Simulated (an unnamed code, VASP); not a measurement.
# Cross-check of AgBr between VASP and the unnamed code, part 2 of 2

Aim: how closely do two programs agree when they are given the same cell, functional and k mesh?  The cell comes out of the VASP series on this material, whose earlier steps may have relaxed, scaled or displaced it; both programs get it as it stands.

VASP 6.6.1 and the unnamed code.

So far: The structure; VASP: zone-centre phonons, LDA.

**3. The unnamed code: zone-centre phonons, LDA**

Level of this step: the unnamed code beside VASP: Kohn-Sham DFT, plane waves, LDA (unnamed code).

The unnamed code runs on its default PAW (the set named soft_2) files.

The same cell, functional (in two slightly different forms) and mesh now go to the unnamed code, which takes its cutoff from its data sets.

The input, input.yaml:

```yaml
crystal:
  lattice:
    - [0.0, 3.119896, 3.119896]
    - [3.119896, 0.0, 3.119896]
    - [3.119896, 3.119896, 0.0]
  atoms:
    - { symbol: Ag, position: [0.0, 0.0, 0.0] }
    - { symbol: Br, position: [0.75, 0.75, 0.75] }
hamiltonian:
  xc: lda
  pseudopotentials: { kind: paw }
kpoints:
  mp_grid: { grid: [12, 12, 12] }
scf:
  occupations: { method: fixed }
phonons:
  method: dfpt
  qpoints: [[0, 0, 0]]
  dielectric: true
  rigid_motions: translations
```

The run is started by

```
> dft run input.yaml --threads 4 --pin off --max-ram 9216MiB --backend cpu --events-out ev --progress --plain --runs-dir out
```

Numbers of over 12 decimals in the logs are rounded to 6 here.

Log:

```text
Engine: dft, aarch64-unknown-linux-gnu
Pseudopotentials: kind: paw
Pseudopotential: Ag, paw, valence charge 19, recommended cutoff 420 eV (normal), Ag.paw
Pseudopotential: Br, paw, valence charge 7, recommended cutoff 420 eV (normal), Br.paw
Functional definition: SPW92
  exchange = slater_x
  correlation = pw_c
Crystal: 2 atoms, lattice volume = 60.737 Å³
Basis set: ecut = 420 eV, 1243 PW (Γ), exchange–correlation on 60×60×60 points (8 copies of the dense FFT grid, shifted against one another)
Bands: 17, of which v1, the nominal top of the filled ones, is band 13 counted from 1 (12 counted from 0)
Symmetry: 24 space group operations
k-points: 280 of 1728 (irreducible under 4 space group operations, time reversal used)
Non-local potential: Ag, projectors of the file, l = 0: 3, l = 1: 2, l = 2: 2, l = 3: 1
Non-local potential: Br, projectors of the file, l = 0: 2, l = 1: 2, l = 2: 2
PAW form: soft (Blöchl's): semilocal exchange-correlation on the pseudo side does not see the compensation charge
PAW frozen core: Ag, regenerated for the run's functional, and the local potential with it (the file was generated under x = pbe(κ = 0.804, μ = 0.219515), c = pbe(β = 0.066725))
PAW frozen core: Br, regenerated for the run's functional, and the local potential with it (the file was generated under x = pbe(κ = 0.804, μ = 0.219515), c = pbe(β = 0.066725))
PAW one-centre angular grid: Ag, 590 points (default); XC on 64 Gauss nodes
PAW one-centre angular grid: Br, 110 points (default); XC on 64 Gauss nodes
Initial density: superposition of atomic densities (neutral atoms: chi_scale 0, normalization atom), corrected by the library's trained network
Initial wavefunctions: pseudopotential atomic-orbital guess
Functional: x = slater, c = lda
SCF iter   1: F=—  HF=-10152.346259 eV  |F-HF|=—  |Δ(HF+E_count)|=         —  Δρ=7.96e-3  dr2=3.42e-2  ethr=1.77e-3  ⟨swp⟩=5.1  Hψ=19915  notcnv=0  defer=552
preconditioner: auto → none  [insulator: Δε(μ)=0.676 eV  Ē_g=10.006 eV  n_scr=14 (ndim 8)  ℏωp=20.2 eV  f_vac=0.194  ε∞_Penn≈5.1]
SCF iter   2: F=—  HF=-10152.340042 eV  |F-HF|=—  |Δ(HF+E_count)|=   6.22e-3  Δρ=3.98e-3  dr2=6.47e-3  ethr=1.31e-4  ⟨swp⟩=2.3  Hψ=10087  notcnv=0  defer=558
SCF iter   3: F=—  HF=-10152.338267 eV  |F-HF|=—  |Δ(HF+E_count)|=   1.77e-3  Δρ=1.63e-3  dr2=8.30e-4  ethr=2.49e-5  ⟨swp⟩=2.7  Hψ=8514  notcnv=0  defer=558
SCF iter   4: F=—  HF=-10152.338092 eV  |F-HF|=—  |Δ(HF+E_count)|=   1.76e-4  Δρ=4.62e-4  dr2=9.41e-5  ethr=3.19e-6  ⟨swp⟩=2.2  Hψ=6613  notcnv=0  defer=558
SCF iter   5: F=—  HF=-10152.338068 eV  |F-HF|=—  |Δ(HF+E_count)|=   2.33e-5  Δρ=5.02e-5  dr2=8.21e-7  ethr=3.62e-7  ⟨swp⟩=2.0  Hψ=6864  notcnv=0  defer=66
SCF iter   6: F=—  HF=-10152.338064 eV  |F-HF|=—  |Δ(HF+E_count)|=   4.78e-6  Δρ=8.50e-6  dr2=2.83e-8  ethr=3.16e-9  ⟨swp⟩=2.5  Hψ=8125  notcnv=0  defer=9
SCF iter   7: F=—  HF=-10152.338064 eV  |F-HF|=—  |Δ(HF+E_count)|=   2.39e-9  Δρ=1.01e-6  dr2=4.02e-10  ethr=1.09e-10  ⟨swp⟩=2.5  Hψ=7331  notcnv=0  defer=9
SCF iter   8: F=-10152.338064 eV  HF=-10152.338064 eV  |F-HF|=9.09e-12  |Δ(HF+E_count)|=  6.37e-11  Δρ=1.49e-7  dr2=1.13e-11  ethr=1.00e-12  ⟨swp⟩=9.0  Hψ=29620  notcnv=0
SCF 1 converged in 8 iterations: F = -10152.338064 eV  dr2 = 1.13e-11
  greatest PAW one-centre occupation: 1.002 electrons in one spin orbital (limit 2), on the Ag atom at site 0 (counted from 0), in its partial waves of l = 0
NSCF: frozen V_eff on 1 k-points
DFPT response loops at Γ: preconditioner auto → none (the input reference at scf.mixing.eps_inf says where Resta's filter doesn't serve); β = 0.50; Broyden in place of MSR1
── the response to a field inside a basis, on 12×12×12 k-points: an SCF that follows is theirs, and a resumed run solves both again ──
Bands: 14, of which v1, the nominal top of the filled ones, is band 13 counted from 1 (12 counted from 0)
k-points: 182 of 1728 (irreducible under 6 space group operations, time reversal used)
Initial density: handed on by an earlier stage of this run
Initial wavefunctions: pseudopotential atomic-orbital guess (no wavefunctions were taken with the density)
Eigensolver: Dense (182 Hₖ)
SCF iter   1: F=—  HF=-10152.335712 eV  |F-HF|=—  |Δ(HF+E_count)|=         —  Δρ=1.58e-4  dr2=1.85e-6  ethr=1.00e-1
preconditioner: auto → none  [insulator: Δε(μ)=0.907 eV  Ē_g=7.563 eV  n_scr=14 (ndim 8)  ℏωp=20.2 eV  f_vac=0.185  ε∞_Penn≈8.1]
SCF iter   2: F=—  HF=-10152.335712 eV  |F-HF|=—  |Δ(HF+E_count)|=   4.12e-7  Δρ=7.80e-5  dr2=7.11e-7  ethr=7.11e-9
SCF iter   3: F=—  HF=-10152.335713 eV  |F-HF|=—  |Δ(HF+E_count)|=   2.70e-7  Δρ=3.08e-5  dr2=2.57e-7  ethr=2.73e-9
SCF iter   4: F=-10152.335713 eV  HF=-10152.335713 eV  |F-HF|=4.60e-9  |Δ(HF+E_count)|=   4.86e-8  Δρ=4.16e-6  dr2=7.05e-9  ethr=9.88e-10
SCF 1 converged in 4 iterations: F = -10152.335713 eV  dr2 = 7.05e-9
DFPT response loops at Γ: mixed as the last ones told, above
SCF converged after 8 iterations
Free energy (F): -10152.338064 eV
Harris-Foulkes:  -10152.338064 eV  (|F-HF|=9.09e-12)
Internal energy: -10152.338064 eV  (E = F + TS)
E sigma→0 (E₀):  -10152.338064 eV
Fermi energy:    4.634485 eV
--- Per-component energies (eV) ---
  E_band       = -448.674059
  E_kinetic    = 660.845478
  E_local      = -3862.991957  (includes V_loc(G=0)·N_el)
  E_nonlocal   = 161.132287
  E_hartree    = 1679.097515
  E_xc         = -442.209762
  E_vxc        = -336.040418  (∫ρ·V_xc dr)
  E_paw        = -5933.997057  (= ΣΔE_a)
  E_vpaw       = -429.814967  (= ΣTr[D̂ρ^β])
  E_aug_tail   = 0.000258  (compensation charges beyond the density's cutoff)
  E_ewald      = -2415.146144
  E_core_change = 0.931319  (= ΣΔE_core)
  E_smearing   = -0.000000  (= −TS)
  E_closure    = 0.000000  (closes the sum)
  Σ components = -10152.338064   (vs F -10152.338064, Δ=0.00e0)
--- Band table (eV; the first three rows and the last of 280) ---
  k-point 0: bands = [... 9 lower, 2.1841, 4.6345, 4.6345, 4.6345, 5.4212, 11.7041, 11.7041, 11.7041]
  k-point 1: bands = [... 9 lower, 2.1819, 4.3130, 4.5948, 4.5948, 5.7744, 11.4869, 11.7762, 11.7762]
  k-point 2: bands = [... 9 lower, 2.1791, 3.7902, 4.4859, 4.4859, 6.3694, 11.0953, 11.9479, 11.9479]
  k-point 279: bands = [... 9 lower, 2.3947, 2.4785, 2.7180, 3.4017, 9.7013, 10.2597, 11.5740, 12.5306]
--- Phonons (Γ-DFPT): 2 representative perturbations + reference, on 280 of 1728 k-points (Σ response iterations 6) ---
  k mesh reduced under 4 symmetry operations, with k and −k counted as one. Each operation leaves every solved perturbation unchanged. A smaller set is not considered because the run solves the response to a homogeneous field
  ASR residual: 1.793e-4 → 0.000e0 eV/Å²; symmetrization residual: 3.556e-6 eV/Å²
  ASR residual per site (eV/Å²): 1.08e-4 1.79e-4
  Γ frequencies (cm⁻¹): 0.00 0.00 0.00 94.28 94.28 94.28
  ε∞ (high-frequency dielectric tensor):
        5.042001     0.000000    -0.000000
        0.000000     5.042001     0.000000
       -0.000000     0.000000     5.042001
  ε⁰ (static dielectric tensor: ions relaxed, cell fixed):
        8.602414    -0.000000    -0.000000
       -0.000000     8.602414     0.000000
       -0.000000     0.000000     8.602414
  ε⁰ − ε∞ (ionic part):
        3.560414    -0.000000    -0.000000
       -0.000000     3.560414     0.000000
       -0.000000     0.000000     3.560414
  softest optical mode at Γ: 94.28 cm⁻¹; the repairs (sum rule, projections) moved no ω² at Γ by more than (0.83 cm⁻¹)²
  Born effective charges Z* (e; rows j = field, columns β = displacement):
    site 0:
         1.33910   -0.00000   -0.00000
         0.00000    1.33910    0.00000
         0.00000    0.00000    1.33910
    site 1:
        -1.33910    0.00000    0.00000
        -0.00000   -1.33910   -0.00000
        -0.00000   -0.00000   -1.33910
  Z* charge neutrality: 2.968e-4 e pre-enforcement
  solved inside a basis spanned on kpoints, on 12×12×12 k-points, its susceptibility summed on 16×16×16: ε∞ is read to err by 1.3e-2, Z* by 2.0e-2 e (field_mesh: kpoints solves on kpoints); Z* is corrected for what the basis lacks
  optical modes at Γ without the LO–TO term, one row a degenerate level:
      ω (cm⁻¹)  modes    IR ((D/Å)²/amu)
         94.28      3             2.7038
  optical modes at Γ + LO–TO along q̂ = [1.0000, 0.0000, 0.0000]:
      ω (cm⁻¹)  modes    IR ((D/Å)²/amu)
         94.28      2             1.8026
        123.15      1             0.9013
  optical modes at Γ + LO–TO along q̂ = [0.0000, 1.0000, 0.0000]:
      ω (cm⁻¹)  modes    IR ((D/Å)²/amu)
         94.28      2             1.8026
        123.15      1             0.9013
  optical modes at Γ + LO–TO along q̂ = [0.0000, 0.0000, 1.0000]:
      ω (cm⁻¹)  modes    IR ((D/Å)²/amu)
         94.28      2             1.8026
        123.15      1             0.9013
--- Phonons (arbitrary-q DFPT): 1 explicit q-point ---
  q = [0, 0, 0] (of the zone-centre solve; hermiticity 4.74e-6, symmetrization 1.82e-12): -0.00 0.00 0.00 94.28 94.28 94.28
  sum rule: each row above includes the acoustic sum rule's correction from the zone centre's row sums; it moved no ω² by more than (0.78 cm⁻¹)²
```

It took 47 s on 4 threads of Arm Neoverse V2, shared host; peak memory 1.1 GiB; 2.9 min of CPU time.

**4. Side by side**

Known differences besides the PAW data sets themselves: the two LDA forms differ slightly; the data sets hold 26 valence electrons in the unnamed code (default PAW (the set named soft_2) files) and 18 in VASP; the cutoff is 420 eV in the unnamed code and 400 eV in VASP; the unnamed code makes its cores anew for this functional, VASP keeps those of its LDA data sets. Total energies have different zeros and are not compared.

The two programs side by side:

```tsv
quantity	unnamed code	VASP	difference
ε∞ xx	5.04	5.01	+0.67 %
ε∞ yy	5.04	5.01	+0.67 %
ε∞ zz	5.04	5.01	+0.67 %
Born charge of Ag1 (mean of the diagonal) (e)	1.34	1.33	+0.01
Born charge of Br2 (mean of the diagonal) (e)	-1.34	-1.33	-0.01
mode 4 to 6 (cm⁻¹)	94.3	95.7	-1.50 %
```

**5. Results**

```json
{
  "difference in mode 4 to 6 (zone-centre phonons, LDA)": "-1.5 %"
}
```

The difference in mode 4 to 6 is -1.5 % (zone-centre phonons, LDA), within the 3 % picked in this series as the mark of a large difference. Differences of this kind measure data sets and numerical settings, not the functional's error against experiment.

[Lines on the potential files, build, host, timing and source positions are cut from VASP's logs without a mark.]

[Logs are printed without paths, hosts, clocks, repeated set-up lines and the standing remarks that a program may print on its own settings, such as how far it seeks lower states.]

[Hosts, paths, dates, database ids (printed as entryN), source tags and the programs' standing remarks are cut or masked in the printed files.]
